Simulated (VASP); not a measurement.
A run of VASP 6.6.1:

Contents of INCAR:

```
SYSTEM = SbPb
ALGO = Normal
EDIFF = 1E-7
ENCUT = 500
GGA = PE
ISIF = 2
ISMEAR = 0
LASPH = .TRUE.
LCHARG = .FALSE.
LREAL = .FALSE.
LWAVE = .FALSE.
NBANDS = 22
NELM = 80
PREC = Accurate
SIGMA = 0.02
```

The input KPOINTS:

```
k-points
0
G
  5 5 3
  0 0 0
```

POSCAR

```
SbPb
1.0
    2.0758210000     -2.6803290000      0.0000000000
    2.0758210000      2.6803290000      0.0000000000
    0.0000000000      0.0000000000      5.4534750000
Pb Sb
1 1
Direct
    0.0000000000      0.0000000000      0.0000000000
    0.5000000000      0.5000000000      0.5000000000
```

Potentials or basis: VASP PAW PBE potentials, release 64 (Pb_d_GW, Sb_d_GW).

Run with:

```bash
$ cat potpaw_PBE.64/Pb_d_GW/POTCAR potpaw_PBE.64/Sb_d_GW/POTCAR > POTCAR
$ mpirun -np 1 vasp_std > vasp.out
```

Hardware: 1 thread of Intel(R) Xeon(R) Platinum 8259CL CPU @ 2.50GHz (Skylake/Cascade Lake) (shared host).

Task: Estimate the wall time of this run.

Result: Run time: 39 s on 1 thread of Intel(R) Xeon(R) Platinum 8259CL CPU @ 2.50GHz (Skylake/Cascade Lake), with other jobs on the host, peak memory 0.2 GiB. Counts: scf iterations 14, k points 18.
